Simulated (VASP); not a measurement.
# Sr3ScB3O9 (R-3) in VASP: electric field gradients with r2SCAN

Aim: the electric field gradients of Sr3ScB3O9 with r2SCAN.

Everything below comes from runs of VASP 6.6.1. Logs are shortened: lines on timing, memory, paths and dates and some standing lists are left out, and cuts for length are marked.

## Step 1: The cell of the first run

The structure is trigonal, space group R-3 (No. 148). Conventional cell: a = 12.135 Å, b = 12.135 Å, c = 9.184 Å, α = 90.00°, β = 90.00°, γ = 120.00°. Sr (site symmetry 1) has 10 O at 2.50 to 3.52 Å and 5 B at 2.90 to 3.56 Å and 1 Sc at 3.40 Å within 3.6 Å. Within 2.8 Å of Sc (site symmetry -3) lie 6 O at 2.08 Å. Sc (site symmetry -3) has 6 O at 2.14 Å within 2.8 Å. Within 1.8 Å of B (site symmetry 1) lie 3 O at 1.37 to 1.39 Å. O (site symmetry 1) has 1 B at 1.39 Å within 1.9 Å. Within 1.8 Å of O (site symmetry 1) lie 1 B at 1.37 Å. Within 1.9 Å of O (site symmetry 1) lie 1 B at 1.39 Å.

## Step 2: Electric field gradients, r2SCAN

Contents of POSCAR:

```
Sr3ScB3O9
1.0
    6.0675000000      3.5030727583      3.0613333333
   -6.0675000000      3.5030727583      3.0613333333
    0.0000000000     -7.0061455166      3.0613333333
Sr Sc B O
6 2 6 18
Direct
    0.3488668574      0.7387207442      0.8380381303
    0.8380381303      0.3488668574      0.7387207442
    0.7387207442      0.8380381303      0.3488668574
    0.6511331426      0.2612792558      0.1619618697
    0.1619618697      0.6511331426      0.2612792558
    0.2612792558      0.1619618697      0.6511331426
    0.5000000000      0.5000000000      0.5000000000
    0.0000000000      0.0000000000      0.0000000000
    0.9602730156      0.7100950398      0.6296776509
    0.6296776509      0.9602730156      0.7100950398
    0.7100950398      0.6296776509      0.9602730156
    0.0397269844      0.2899049602      0.3703223491
    0.3703223491      0.0397269844      0.2899049602
    0.2899049602      0.3703223491      0.0397269844
    0.0165586666      0.7396675779      0.8268116676
    0.8268116676      0.0165586666      0.7396675779
    0.7396675779      0.8268116676      0.0165586666
    0.9834413334      0.2603324221      0.1731883324
    0.1731883324      0.9834413334      0.2603324221
    0.2603324221      0.1731883324      0.9834413334
    0.1907423009      0.4455272056      0.9205534355
    0.9205534355      0.1907423009      0.4455272056
    0.4455272056      0.9205534355      0.1907423009
    0.8092576991      0.5544727944      0.0794465645
    0.0794465645      0.8092576991      0.5544727944
    0.5544727944      0.0794465645      0.8092576991
    0.4334428705      0.4931179948      0.2155055665
    0.2155055665      0.4334428705      0.4931179948
    0.4931179948      0.2155055665      0.4334428705
    0.5665571295      0.5068820052      0.7844944335
    0.7844944335      0.5665571295      0.5068820052
    0.5068820052      0.7844944335      0.5665571295
```

Contents of INCAR.step1:

```
PREC     = Accurate       # precision mode
ENCUT    = 520            # plane-wave cutoff, eV
ISMEAR   = -1             # smearing method
SIGMA    = 0.02           # smearing width, eV
LREAL    = Auto         
LASPH    = T              # aspherical terms in the spheres
NELM     = 100            # most SCF steps
NBANDS   = 126            # bands
GGA      = PE             # functional
ALGO     = Normal         # electronic algorithm
EDIFF    = 1E-4           # SCF threshold, eV
LWAVE    = T              # write WAVECAR
LCHARG   = F              # write CHGCAR
LUSENCCL = F
```

Contents of INCAR.step2:

```
PREC     = Accurate       # precision mode
ENCUT    = 520            # plane-wave cutoff, eV
EDIFF    = 1E-8           # SCF threshold, eV
ISMEAR   = -1             # smearing method
SIGMA    = 0.02           # smearing width, eV
LREAL    = Auto         
LASPH    = T              # aspherical terms in the spheres
NELM     = 100            # most SCF steps
ALGO     = Normal         # electronic algorithm
ISIF     = 2              # what is computed and relaxed
LWAVE    = F              # write WAVECAR
LCHARG   = F              # write CHGCAR
METAGGA  = R2SCAN         # meta-GGA
LMIXTAU  = T            
LEFG     = T            
NBANDS   = 126            # bands
ISTART   = 1            
LUSENCCL = F
```

Contents of KPOINTS:

```
Automatic mesh
0
Gamma
  3 3 3
```

Potentials or basis: VASP PAW PBE potentials, release 64 (Sr_sv, Sc_sv, B, O).

Command:

```
$ cat potpaw_PBE.64/Sr_sv/POTCAR potpaw_PBE.64/Sc_sv/POTCAR potpaw_PBE.64/B/POTCAR potpaw_PBE.64/O/POTCAR > POTCAR
$ cp INCAR.step1 INCAR
$ mpirun -np 1 vasp_std > vasp.out
$ cp INCAR.step2 INCAR
$ mpirun -np 1 vasp_std > vasp.out
```

OUTCAR:

```text
PREC = Accurate
   ENCUT = 520
   EDIFF = 1E-8
   ISMEAR = -1
   LREAL = Auto
   LASPH = T
   NELM = 100
   ISIF = 2
   METAGGA = R2SCAN
   ISTART = 1

 ion  position               nearest neighbor table
   1  0.349  0.739  0.838-  23 2.50  15 2.52  21 2.57  32 2.71  30 2.75  17 2.76  28 2.76  26 2.77
                            25 2.85   9 2.90  10 2.92  11 3.08   7 3.40  20 3.52  14 3.53  13 3.56
   2  0.838  0.349  0.739-  21 2.50  16 2.52  22 2.57  30 2.71  31 2.75  15 2.76  29 2.76  24 2.77
                            26 2.85  10 2.90  11 2.92   9 3.08   7 3.40  18 3.52  12 3.53  14 3.56
   3  0.739  0.838  0.349-  22 2.50  17 2.52  23 2.57  31 2.71  32 2.75  16 2.76  27 2.76  25 2.77
                            24 2.85  11 2.90   9 2.92  10 3.08   7 3.40  19 3.52  13 3.53  12 3.56
   4  0.651  0.261  0.162-  26 2.50  18 2.52  24 2.57  29 2.71  27 2.75  20 2.76  31 2.76  23 2.77
                            22 2.85  12 2.90  13 2.92  14 3.08   7 3.40  17 3.52  11 3.53  10 3.56
   5  0.162  0.651  0.261-  24 2.50  19 2.52  25 2.57  27 2.71  28 2.75  18 2.76  32 2.76  21 2.77
                            23 2.85  13 2.90  14 2.92  12 3.08   7 3.40  15 3.52   9 3.53  11 3.56
   6  0.261  0.162  0.651-  25 2.50  20 2.52  26 2.57  28 2.71  29 2.75  19 2.76  30 2.76  22 2.77
                            21 2.85  14 2.90  12 2.92  13 3.08   7 3.40  16 3.52  10 3.53   9 3.56
   7  0.500  0.500  0.500-  27 2.08  30 2.08  28 2.08  31 2.08  29 2.08  32 2.08   3 3.40   6 3.40
                             4 3.40   1 3.40   5 3.40   2 3.40
   8  0.000  0.000  0.000-  17 2.14  20 2.14  19 2.14  16 2.14  15 2.14  18 2.14   3 3.98   6 3.98
                             5 3.98   2 3.98   1 3.98   4 3.98
   9  0.960  0.710  0.630-  25 1.37  31 1.39  15 1.39   1 2.90   3 2.92   2 3.08   5 3.53   6 3.56

  10  0.630  0.960  0.710-  26 1.37  32 1.39  16 1.39   2 2.90   1 2.92   3 3.08   6 3.53   4 3.56

  11  0.710  0.630  0.960-  24 1.37  30 1.39  17 1.39   3 2.90   2 2.92   1 3.08   4 3.53   5 3.56
[... 11 lines left out ...]
  19  0.173  0.983  0.260-  13 1.39   8 2.14   5 2.52   6 2.76   3 3.52
  20  0.260  0.173  0.983-  14 1.39   8 2.14   6 2.52   4 2.76   1 3.52
[... 10 lines left out ...]
  31  0.784  0.567  0.507-   9 1.39   7 2.08   3 2.71   2 2.75   4 2.76
  32  0.507  0.784  0.567-  10 1.39   7 2.08   1 2.71   3 2.75   5 2.76

  LATTYP: Found a trigonal (rhomboedric) cell.
 ALAT       =     7.6457724775
 COS(alpha) =    -0.2595250964

  Lattice vectors:

 A1 = (   6.0675000000,   3.5030727583,   3.0613333333)
 A2 = (  -6.0675000000,   3.5030727583,   3.0613333333)
 A3 = (   0.0000000000,  -7.0061455166,   3.0613333333)

Analysis of symmetry for initial positions (statically):
=====================================================================
 Subroutine PRICEL returns:
 Original cell was already a primitive cell.

 Routine SETGRP: Setting up the symmetry group for a
 trigonal (rhombohedral) supercell.
[... 937 lines left out ...]
  in kB       -0.8715449     -0.8715449     -0.1639849      0.0001369      0.0000000     -0.0000000
  external PRESSURE =      -0.6356916 kB  Pullay stress =       0.0000000 kB

 VOLUME and BASIS-vectors are now :
 -----------------------------------------------------------------------------
  energy-cutoff  :      520.00
  volume of cell :      390.41
      direct lattice vectors                 reciprocal lattice vectors
     6.067500000  3.503072758  3.061333333     0.082406263  0.047577278  0.108885017
    -6.067500000  3.503072758  3.061333333    -0.082406263  0.047577278  0.108885017
     0.000000000 -7.006145517  3.061333333     0.000000000 -0.095154556  0.108885017

 POSITION                                       TOTAL-FORCE (eV/Angst)
 -----------------------------------------------------------------------------------
     -2.36544     -2.06152      5.89498         0.017514      0.035058      0.006254
      2.96805     -1.01777      5.89498        -0.039119     -0.002361      0.006254
     -0.60261      3.07929      5.89498         0.021604     -0.032697      0.006254
      2.36544      2.06152      3.28902        -0.017514     -0.035058     -0.006254
     -2.96805      1.01777      3.28902         0.039119      0.002361     -0.006254
      0.60261     -3.07929      3.28902        -0.021604      0.032697     -0.006254
[... 24 lines left out ...]
      1.32233      1.18154      5.68775         0.016057      0.028401      0.209220
     -1.68441      0.55440      5.68775        -0.032625     -0.000294      0.209220
 -----------------------------------------------------------------------------------
    total drift:                                0.000000     -0.000000     -0.000000

  FREE ENERGIE OF THE ION-ELECTRON SYSTEM (eV)
  ---------------------------------------------------
  free  energy   TOTEN  =      -366.8669415260 eV

  energy  without entropy=     -366.8669415260  energy(sigma->0) =     -366.86694153

 Electric field gradients (V/A^2)
---------------------------------------------------------------------
 ion       V_xx      V_yy      V_zz      V_xy      V_xz      V_yz
---------------------------------------------------------------------
   1      20.165   -30.485    10.320   -30.253    -1.597     1.159
   2     -44.022    33.702    10.320    -6.806    -0.205    -1.963
   3       8.377   -18.697    10.320    37.058     1.802     0.804
   4      20.165   -30.485    10.320   -30.253    -1.597     1.159
   5     -44.022    33.702    10.320    -6.806    -0.205    -1.963
   6       8.377   -18.697    10.320    37.058     1.802     0.804
[... 24 lines left out ...]
  31       8.563   -50.961    42.397    -1.885     5.931    21.819
  32     -37.712    -4.685    42.397   -24.832   -21.861    -5.773
---------------------------------------------------------------------

 Electric field gradients after diagonalization (V/A^2)
 (convention: |V_zz| > |V_xx| > |V_yy|)
----------------------------------------------------------------------
 ion       V_xx      V_yy      V_zz     asymmetry (V_yy - V_xx)/ V_zz
----------------------------------------------------------------------
   1      34.449    10.167   -44.616       0.544
   2      34.449    10.167   -44.616       0.544
   3      34.449    10.167   -44.616       0.544
   4      34.449    10.167   -44.616       0.544
   5      34.449    10.167   -44.616       0.544
   6      34.449    10.167   -44.616       0.544
[... 24 lines left out ...]
  31      47.981     7.979   -55.960       0.715
  32      47.981     7.979   -55.960       0.715
----------------------------------------------------------------------

           NMR quadrupolar parameters

 Cq : quadrupolar parameter    Cq=e*Q*V_zz/h
 eta: asymmetry parameters     (V_yy - V_xx)/ V_zz
 Q  : nuclear electric quadrupole moment in mb (millibarn)
----------------------------------------------------------------------
 ion       Cq(MHz)       eta       Q (mb)
----------------------------------------------------------------------
   1      -0.108       0.544       1.000
   2      -0.108       0.544       1.000
   3      -0.108       0.544       1.000
   4      -0.108       0.544       1.000
   5      -0.108       0.544       1.000
   6      -0.108       0.544       1.000
[... 24 lines left out ...]
  31      -0.135       0.715       1.000
  32      -0.135       0.715       1.000
----------------------------------------------------------------------
```

Run time: 2.9 min. Hardware: 1 × NVIDIA H100 80GB with 1 thread of Intel Xeon Platinum 8481C at 2.70GHz (Sapphire Rapids), shared host; peak memory 1.6 GiB.

What came out:

| Item | Value |
| --- | --- |
| Free energy | -366.8669 eV |
| Pressure | -0.1 GPa |
| Largest force | 0.271 eV/Å |
| Band gap on the k mesh | 5.32 eV (least direct gap 5.37 eV) |
| Largest electric field gradient by atom | Sr -44.6; Sc +15.8, -10.9; B +35.0; O -59.2, -62.4, -56.0 (each value once) V/Å² |

Forces on the atoms (eV/Å):
```
Sr   0.018  0.035  0.006
Sr  -0.039 -0.002  0.006
Sr   0.022 -0.033  0.006
Sr  -0.018 -0.035 -0.006
Sr   0.039  0.002 -0.006
Sr  -0.022  0.033 -0.006
Sc   0.000  0.000  0.000
Sc   0.000  0.000  0.000
B    0.029  0.038 -0.006
B   -0.048  0.006 -0.006
B    0.018 -0.045 -0.006
B   -0.029 -0.038  0.006
B    0.048 -0.006  0.006
B   -0.018  0.045  0.006
O   -0.058  0.118 -0.146
O   -0.073 -0.109 -0.146
O    0.131 -0.009 -0.146
O    0.058 -0.118  0.146
O    0.073  0.109  0.146
O   -0.131  0.009  0.146
O    0.216 -0.144  0.078
O    0.017  0.259  0.078
O   -0.233 -0.114  0.078
O   -0.216  0.144 -0.078
O   -0.017 -0.259 -0.078
O    0.233  0.114 -0.078
O   -0.017  0.028 -0.209
O   -0.016 -0.028 -0.209
O    0.033  0.000 -0.209
O    0.017 -0.028  0.209
O    0.016  0.028  0.209
O   -0.033  0.000  0.209
```

Electric field gradients, principal values (V/Å²):
| atom | least | middle | greatest (by size) |
| --- | --- | --- | --- |
| 1 Sr | 10.167 | 34.449 | -44.616 |
| 2 Sr | 10.167 | 34.449 | -44.616 |
| 3 Sr | 10.167 | 34.449 | -44.616 |
| 4 Sr | 10.167 | 34.449 | -44.616 |
| 5 Sr | 10.167 | 34.449 | -44.616 |
| 6 Sr | 10.167 | 34.449 | -44.616 |
| 7 Sc | -7.898 | -7.898 | 15.796 |
| 8 Sc | 5.426 | 5.426 | -10.853 |
| 9 B | -14.627 | -20.328 | 34.956 |
| 10 B | -14.627 | -20.328 | 34.956 |
| 11 B | -14.627 | -20.328 | 34.956 |
| 12 B | -14.627 | -20.328 | 34.956 |
| 13 B | -14.627 | -20.328 | 34.956 |
| 14 B | -14.627 | -20.328 | 34.956 |
| 15 O | 7.753 | 51.461 | -59.215 |
| 16 O | 7.753 | 51.461 | -59.215 |
| 17 O | 7.753 | 51.461 | -59.215 |
| 18 O | 7.753 | 51.461 | -59.215 |
| 19 O | 7.753 | 51.461 | -59.215 |
| 20 O | 7.753 | 51.461 | -59.215 |
| 21 O | 18.541 | 43.867 | -62.408 |
| 22 O | 18.541 | 43.867 | -62.408 |
| 23 O | 18.541 | 43.867 | -62.408 |
| 24 O | 18.541 | 43.867 | -62.408 |
| 25 O | 18.541 | 43.867 | -62.408 |
| 26 O | 18.541 | 43.867 | -62.408 |
| 27 O | 7.979 | 47.981 | -55.960 |
| 28 O | 7.979 | 47.981 | -55.960 |
| 29 O | 7.979 | 47.981 | -55.960 |
| 30 O | 7.979 | 47.981 | -55.960 |
| 31 O | 7.979 | 47.981 | -55.960 |
| 32 O | 7.979 | 47.981 | -55.960 |

Caveat: without QUAD_EFG the Cq values of the log hold for a quadrupole moment of 1 mb, not for the nuclei; the PAW data sets were made with another functional, which shifts forces and pressure a little. A k mesh can miss the band edges.
